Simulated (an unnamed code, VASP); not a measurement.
# MnSe: VASP beside the unnamed code, part 2 of 2

One calculation is typed for both programs; each brings its own data sets and cutoff. How far apart do they land?  The cell comes out of the VASP series on this material, whose earlier steps may have relaxed, scaled or displaced it; both programs get it as it stands.

VASP 6.6.1 and the unnamed code.

So far: The starting structure; VASP: relaxation of cell and atoms, PBEsol.

**3. The unnamed code: relaxation of cell and atoms, PBEsol**

Level of this step: the unnamed code beside VASP: Kohn-Sham DFT, plane waves, PBEsol (unnamed code).

The unnamed code runs on its default PAW (the set named soft_2) files.

The same cell, functional, mesh and smearing now go to the unnamed code, which takes its cutoff from its data sets.

File input.yaml:

```yaml
crystal:
  lattice:
    - [0.0, 2.6498305508, 2.6498305508]
    - [2.6498305508, 0.0, 2.6498305508]
    - [5.2918215177, 5.2918215177, 0.0078395839]
  atoms:
    - { symbol: Se, position: [0.5, 0.5, 0.25] }
    - { symbol: Se, position: [0.5, 0.5, 0.75] }
    - { symbol: Mn, position: [0.0, 0.0, 0.0], spin: 4.0 }
    - { symbol: Mn, position: [0.0, 0.0, 0.5], spin: -4.0 }
hamiltonian:
  xc: pbesol
  pseudopotentials: { kind: paw }
magnetization:
  spin_polarized: true
kpoints:
  mp_grid: { grid: [12, 12, 12] }
scf:
  occupations: { method: gaussian, width: 0.05 }
relax:
  f_tol: 0.01
  max_steps: 60
  cell: { stress_tol: 0.05 }
output:
  forces: true
  stress: true
```

Started as:

```bash
> dft run input.yaml --threads 4 --pin off --max-ram 9216MiB --backend cpu --events-out ev --progress --plain --runs-dir out
```

Numbers of over 12 decimals in the logs are rounded to 6 here.

The program printed:

```text
Engine: dft, aarch64-unknown-linux-gnu
Pseudopotentials: kind: paw
Pseudopotential: Se, paw, valence charge 16, recommended cutoff 420 eV (normal), Se.paw
Pseudopotential: Mn, paw, valence charge 15, recommended cutoff 420 eV (normal), Mn.paw
Functional definition: PBEsol
  exchange = pbesol_x
  correlation = pbesol_c
Crystal: 4 atoms, lattice volume = 74.259 Å³
Basis set: ecut = 420 eV, 1443 PW (Γ), exchange–correlation on 54×54×108 points (8 copies of the dense FFT grid, shifted against one another)
Bands: 42, of which v1, the nominal top of the filled ones, is band 31 counted from 1 (30 counted from 0)
Symmetry: 12 space group operations
Space group: R-3m (ITA 166), of the structure as read, at distance tolerance 4.2e-5 Å
Magnetic group: BNS 166.102 (UNI 1332), of the structure as read, at distance tolerance 4.2e-5 Å
k-points: 189 of 1728
Non-local potential: Se, projectors of the file, l = 0: 2, l = 1: 2, l = 2: 3, l = 3: 1
Non-local potential: Mn, projectors of the file, l = 0: 3, l = 1: 2, l = 2: 3, l = 3: 1
PAW form: soft (Blöchl's): semilocal exchange-correlation on the pseudo side does not see the compensation charge
PAW frozen core: Se, regenerated for the run's functional, and the local potential with it (the file was generated under x = pbe(κ = 0.804, μ = 0.219515), c = pbe(β = 0.066725))
PAW frozen core: Mn, regenerated for the run's functional, and the local potential with it (the file was generated under x = pbe(κ = 0.804, μ = 0.219515), c = pbe(β = 0.066725))
PAW one-centre angular grid: Se, 590 points (default); XC on 64 Gauss nodes
PAW one-centre angular grid: Mn, 590 points (default); XC on 64 Gauss nodes
Initial density: superposition of atomic densities (chi_scale 0.1, normalization cell, long waves kept (reshape's long-wave potential 0.00 eV rms))
Starting moments: Σ|m| = 8 μB on 2 of 4 sites
Starting magnetic order: antiferromagnet; a translation exchanges its spin sublattices: spin-degenerate at every k-point
Initial wavefunctions: pseudopotential atomic-orbital guess
Functional: x = pbesol(κ = 0.804, μ = 0.123457), c = pbesol(β = 0.046)
SCF iter   1: F=—  HF=-18587.862626 eV  |F-HF|=—  |Δ(HF+E_count)|=         —  Δρ=7.84e-2 (↑7.84e-2 ↓7.84e-2)  dr2=1.71e1  dr2_m=4.76e-1  M=0.000 μB ∫|m|=7.989 μB  β_m=0.30  ethr=3.10e-3  ⟨swp⟩=4.8  Hψ=26612  notcnv=0  defer=74
Mixer restart at iter 1: flushing history
preconditioner: auto → Kerker (q_TF=auto, 2.647 Å⁻¹)  [metal: Δε(μ)=0.002 eV  Ē_g=8.369 eV  σ=0.050 eV  W_gap=0.02  n_scr=28 (ndim 8)  ℏωp=22.0 eV  f_vac=0.000  D(μ)=2.60/eV (n_scr^D=22)]
spin=Collinear: Kerker preconditioning applied to the charge; magnetization (m = ρ↑ − ρ↓) channel mixes plain (no charge-response kernel on spin).
SCF iter   2: F=—  HF=-18587.394591 eV  |F-HF|=—  |Δ(HF+E_count)|=   4.68e-1  Δρ=3.66e-2 (↑3.66e-2 ↓3.66e-2)  dr2=4.35e0  dr2_m=1.80e-1  M=0.000 μB ∫|m|=8.192 μB  β_m=0.41  ethr=3.10e-3  ⟨swp⟩=3.0  Hψ=17217  notcnv=0  defer=880
SCF iter   3: F=—  HF=-18587.195300 eV  |F-HF|=—  |Δ(HF+E_count)|=   1.99e-1  Δρ=1.34e-2 (↑1.34e-2 ↓1.34e-2)  dr2=5.97e-1  dr2_m=2.66e-2  M=0.000 μB ∫|m|=8.344 μB  β_m=0.60  ethr=3.10e-3  ⟨swp⟩=2.7  Hψ=11901  notcnv=0  defer=863
SCF iter   4: F=—  HF=-18586.977237 eV  |F-HF|=—  |Δ(HF+E_count)|=   2.18e-1  Δρ=6.75e-3 (↑6.75e-3 ↓6.75e-3)  dr2=6.32e-2  dr2_m=4.47e-3  M=0.000 μB ∫|m|=8.541 μB  β_m=0.80  ethr=9.62e-4  ⟨swp⟩=3.3  Hψ=13708  notcnv=0  defer=833
SCF iter   5: F=—  HF=-18587.042790 eV  |F-HF|=—  |Δ(HF+E_count)|=         —  Δρ=3.34e-3 (↑3.34e-3 ↓3.34e-3)  dr2=9.46e-3  dr2_m=5.78e-3  M=0.000 μB ∫|m|=8.645 μB  β_m=0.80  ethr=1.02e-4  ⟨swp⟩=2.2  Hψ=11725  notcnv=0  defer=830
Mixer restart at iter 5: flushing history
SCF iter   6: F=—  HF=-18587.043109 eV  |F-HF|=—  |Δ(HF+E_count)|=   3.19e-4  Δρ=1.31e-3 (↑1.31e-3 ↓1.31e-3)  dr2=7.44e-4  dr2_m=8.71e-4  M=0.000 μB ∫|m|=8.650 μB  β_m=0.90  ethr=1.53e-5  ⟨swp⟩=2.0  Hψ=14099  notcnv=0  defer=830
SCF iter   7: F=—  HF=-18587.042682 eV  |F-HF|=—  |Δ(HF+E_count)|=   4.27e-4  Δρ=5.47e-4 (↑5.47e-4 ↓5.47e-4)  dr2=9.00e-4  dr2_m=6.67e-6  M=0.000 μB ∫|m|=8.650 μB  β_m=0.79  ethr=1.20e-6  ⟨swp⟩=2.0  Hψ=15300  notcnv=0  defer=852
SCF iter   8: F=—  HF=-18587.042312 eV  |F-HF|=—  |Δ(HF+E_count)|=   3.70e-4  Δρ=1.65e-4 (↑1.65e-4 ↓1.65e-4)  dr2=5.47e-5  dr2_m=9.15e-7  M=0.000 μB ∫|m|=8.649 μB  β_m=0.90  ethr=1.20e-6  ⟨swp⟩=2.0  Hψ=14437  notcnv=0  defer=838
SCF iter   9: F=—  HF=-18587.042337 eV  |F-HF|=—  |Δ(HF+E_count)|=   2.49e-5  Δρ=8.50e-5 (↑8.50e-5 ↓8.50e-5)  dr2=6.56e-6  dr2_m=2.81e-6  M=0.000 μB ∫|m|=8.648 μB  β_m=0.81  ethr=8.82e-8  ⟨swp⟩=2.0  Hψ=13563  notcnv=0  defer=842
SCF iter  10: F=—  HF=-18587.042331 eV  |F-HF|=—  |Δ(HF+E_count)|=   5.87e-6  Δρ=2.67e-5 (↑2.67e-5 ↓2.67e-5)  dr2=1.88e-6  dr2_m=3.62e-8  M=0.000 μB ∫|m|=8.648 μB  β_m=0.90  ethr=1.06e-8  ⟨swp⟩=2.0  Hψ=12852  notcnv=0  defer=840
SCF iter  11: F=—  HF=-18587.042332 eV  |F-HF|=—  |Δ(HF+E_count)|=   1.01e-6  Δρ=1.04e-5 (↑1.04e-5 ↓1.04e-5)  dr2=2.10e-7  dr2_m=5.04e-9  M=0.000 μB ∫|m|=8.648 μB  β_m=0.95  ethr=3.03e-9  ⟨swp⟩=2.0  Hψ=10014  notcnv=0  defer=839
SCF iter  12: F=-18587.042332 eV  HF=-18587.042332 eV  |F-HF|=3.79e-9  |Δ(HF+E_count)|=   8.08e-9  Δρ=1.43e-6 (↑1.43e-6 ↓1.43e-6)  dr2=6.51e-9  dr2_m=5.48e-11  M=0.000 μB ∫|m|=8.648 μB  ethr=1.61e-10  ⟨swp⟩=3.0  Hψ=26004  notcnv=0
SCF 1 converged in 12 iterations: F = -18587.042332 eV  dr2 = 6.51e-9
  greatest PAW one-centre occupation: 1.003 electrons in one spin orbital (limit 2), on the Mn atom at site 3 (counted from 0), in its partial waves of l = 1
relax step   1: F+E_penalty+E_count = -18587.04233203 eV  Δ(F+E_penalty+E_count) = +0.000e0 eV  max|allowed force component| = 2.019e-28 eV/Å  Δτ_max = 0.0000 Å  P = -0.054 GPa  Ω = 74.259 Å³  (12 SCF iters, dr2 threshold 1.00e-7 eV, accepted)
[...]
relax step   2: F+E_penalty+E_count = -18587.04240392 eV  Δ(F+E_penalty+E_count) = -7.189e-5 eV  max|allowed force component| = 2.020e-28 eV/Å  Δτ_max = 0.0000 Å  P = +0.004 GPa  Ω = 74.201 Å³  energy of the carried Pulay correction = +1.229e-5 eV  (5 SCF iters, dr2 threshold 5.49e-8 eV, accepted)
[...]
relax step   3: F+E_penalty+E_count = -18587.04239166 eV  Δ(F+E_penalty+E_count) = +1.226e-5 eV  max|allowed force component| = 2.018e-28 eV/Å  Δτ_max = 0.0000 Å  P = +0.004 GPa  Ω = 74.201 Å³  stress off target by 1.31e-2 GPa  SCF on the basis re-selected at this cell (its energy is not comparable with the rows above)  (5 SCF iters)
basis re-selected at this cell: Δ(F+E_penalty+E_count) = +1.226e-5 eV, ΔP = +0.000 GPa vs the last step (what re-selecting the basis moved, of the pressure what is left beyond the Pulay correction that the steps carried, after the strain that the cell walked since its last selection, with what the two solves' SCF thresholds leave and, on support functions, any second-order correction that the steps lacked; it is no measure of the basis error at this ecutwfc). The dense FFT grid was sized anew with the basis: this SCF ran on 27×27×50 points, the steps before it on 27×27×54, so part of this shift can come from that change (see relax.cell in the input reference). [rest of the remark cut]
SCF converged after 5 iterations
Magnetization: 0.0000 μB (31.0000 up, 31.0000 down)
Absolute magnetization: 8.6525 μB (∫|ρ↑−ρ↓|, with the PAW one-centre terms)
Spin contamination: 4.5607 ħ² per cell (⟨S²⟩ above its minimum at these occupations)
Per-site moments (μB) at R_I (Å): [(6.398789357957874e-16, 1.091969), (-6.107971141343963e-16, 1.091969), (4.057543, 1.091969), (-4.057543, 1.091969)]
Free energy (F): -18587.042392 eV
Harris-Foulkes:  -18587.042392 eV  (|F-HF|=3.64e-12)
Internal energy: -18587.042392 eV  (E = F + TS)
E sigma→0 (E₀):  -18587.042392 eV
Fermi energy:    12.363598 eV
--- Per-component energies (eV) ---
  E_band       = -1224.540347
  E_kinetic    = 841.491441
  E_local      = -8500.695028  (includes V_loc(G=0)·N_el)
  E_nonlocal   = -677.850092
  E_hartree    = 3887.469220
  E_xc         = -428.552899
  E_vxc        = -481.272652  (∫ρ·V_xc dr)
  E_paw        = -6290.558913  (= ΣΔE_a)
  E_vpaw       = -181.151161  (= ΣTr[D̂ρ^β])
  E_aug_tail   = -0.001315  (compensation charges beyond the density's cutoff)
  E_ewald      = -7420.701007
  E_core_change = 2.356201  (= ΣΔE_core)
  E_smearing   = -0.000000  (= −TS)
  E_closure    = -0.000000  (closes the sum)
  Σ components = -18587.042392   (vs F -18587.042392, Δ=0.00e0)
--- Forces (eV/Å), atoms counted from 1 ---
  atom   1  Se     0.00000000     0.00000000    -0.00000000
  atom   2  Se    -0.00000000    -0.00000000     0.00000000
  atom   3  Mn     0.00000000     0.00000000     0.00000000
  atom   4  Mn     0.00000000     0.00000000    -0.00000000
  max |Σ_I F_I| component: 4.65e-28 eV/Å
--- Stress (GPa, compression-positive) ---
        0.004377       0.004383      -0.004383
        0.004383       0.004377      -0.004383
       -0.004383      -0.004383       0.004377
  P = ⅓ Tr σ = 0.0044 GPa (0.044 kbar)
--- Relaxed structure (2 steps of the walk, 2 accepted, 1 SCFs on fresh bases) ---
  F+E_penalty+E_count = -18587.04239166 eV   max|allowed force component| = 2.018e-28 eV/Å   (the final SCF, on the basis selected at the relaxed cell)
  cell:  # Å, volume = 74.2015 Å³
    - [4.336808689942018e-19, 2.651410, 2.651410]
    - [2.651410, 0.0, 2.651410]
    - [5.285943, 5.285943, 0.016877]
  atoms:
    - { symbol: Se, position: [0.5, 0.5, 0.250000] }
    - { symbol: Se, position: [0.5, 0.5, 0.750000] }
    - { symbol: Mn, position: [0, 0, 0] }
    - { symbol: Mn, position: [0, 0, 0.5] }
```

Elapsed: 56 s, on 4 threads of Arm Neoverse N1, shared host; peak memory 0.98 GiB.

**4. Side by side**

Known differences besides the PAW data sets themselves: both relaxations stop at a tolerance, which leaves soft axes loose, and VASP keeps its plane-wave basis; the data sets hold 62 valence electrons in the unnamed code (default PAW (the set named soft_2) files) and 38 in VASP; the cutoff is 420 eV in the unnamed code and 450 eV in VASP; the unnamed code makes its cores anew for this functional, VASP keeps those of its PBE data sets; VASP leaves aspherical gradient terms in its spheres out (LASPH is not set), the unnamed code keeps them; the unnamed code adds a Pulay correction to the stress that steers its cell, VASP none; site moments are counted in spheres of each program's own size. Total energies have different zeros and are not compared.

Both answers:

```tsv
quantity	unnamed code	VASP	difference
volume (Å³)	74.20	74.08	+0.17 %
edge a after relaxation, in the typed setting (Å)	3.750	3.745	+0.12 %
edge c after relaxation, in the typed setting (Å)	7.476	7.476	-0.01 %
moment on Mn4 (μB)	-4.06	-4.08	+0.02
moment on Mn3 (μB)	4.06	4.08	-0.02
```

The walks stopped with 0.00 GPa left in the unnamed code and 0.01 GPa in VASP; each walk ends within a tolerance, so the volume difference is uncertain by about these residues over the bulk modulus, most in soft cells.

**5. Outcome**

| Quantity | Value |
| --- | --- |
| difference in volume (relaxation of cell and atoms, PBEsol) | 0.17 % |

**Reading.** The difference in volume is 0.17 % (relaxation of cell and atoms, PBEsol), within the 1.2 % picked in this series as the mark of a large difference, as far as the stopping tolerances let one tell. Differences of this kind measure data sets and numerical settings, not the functional's error against experiment.

[Lines on the potential files, build, host, timing and source positions are cut from VASP's logs without a mark.]

[Logs are printed without paths, hosts, clocks, repeated set-up lines and the standing remarks that a program may print on its own settings, such as how far it seeks lower states.]

[Hosts, paths, dates, database ids (printed as entryN), source tags and the programs' standing remarks are cut or masked in the printed files.]
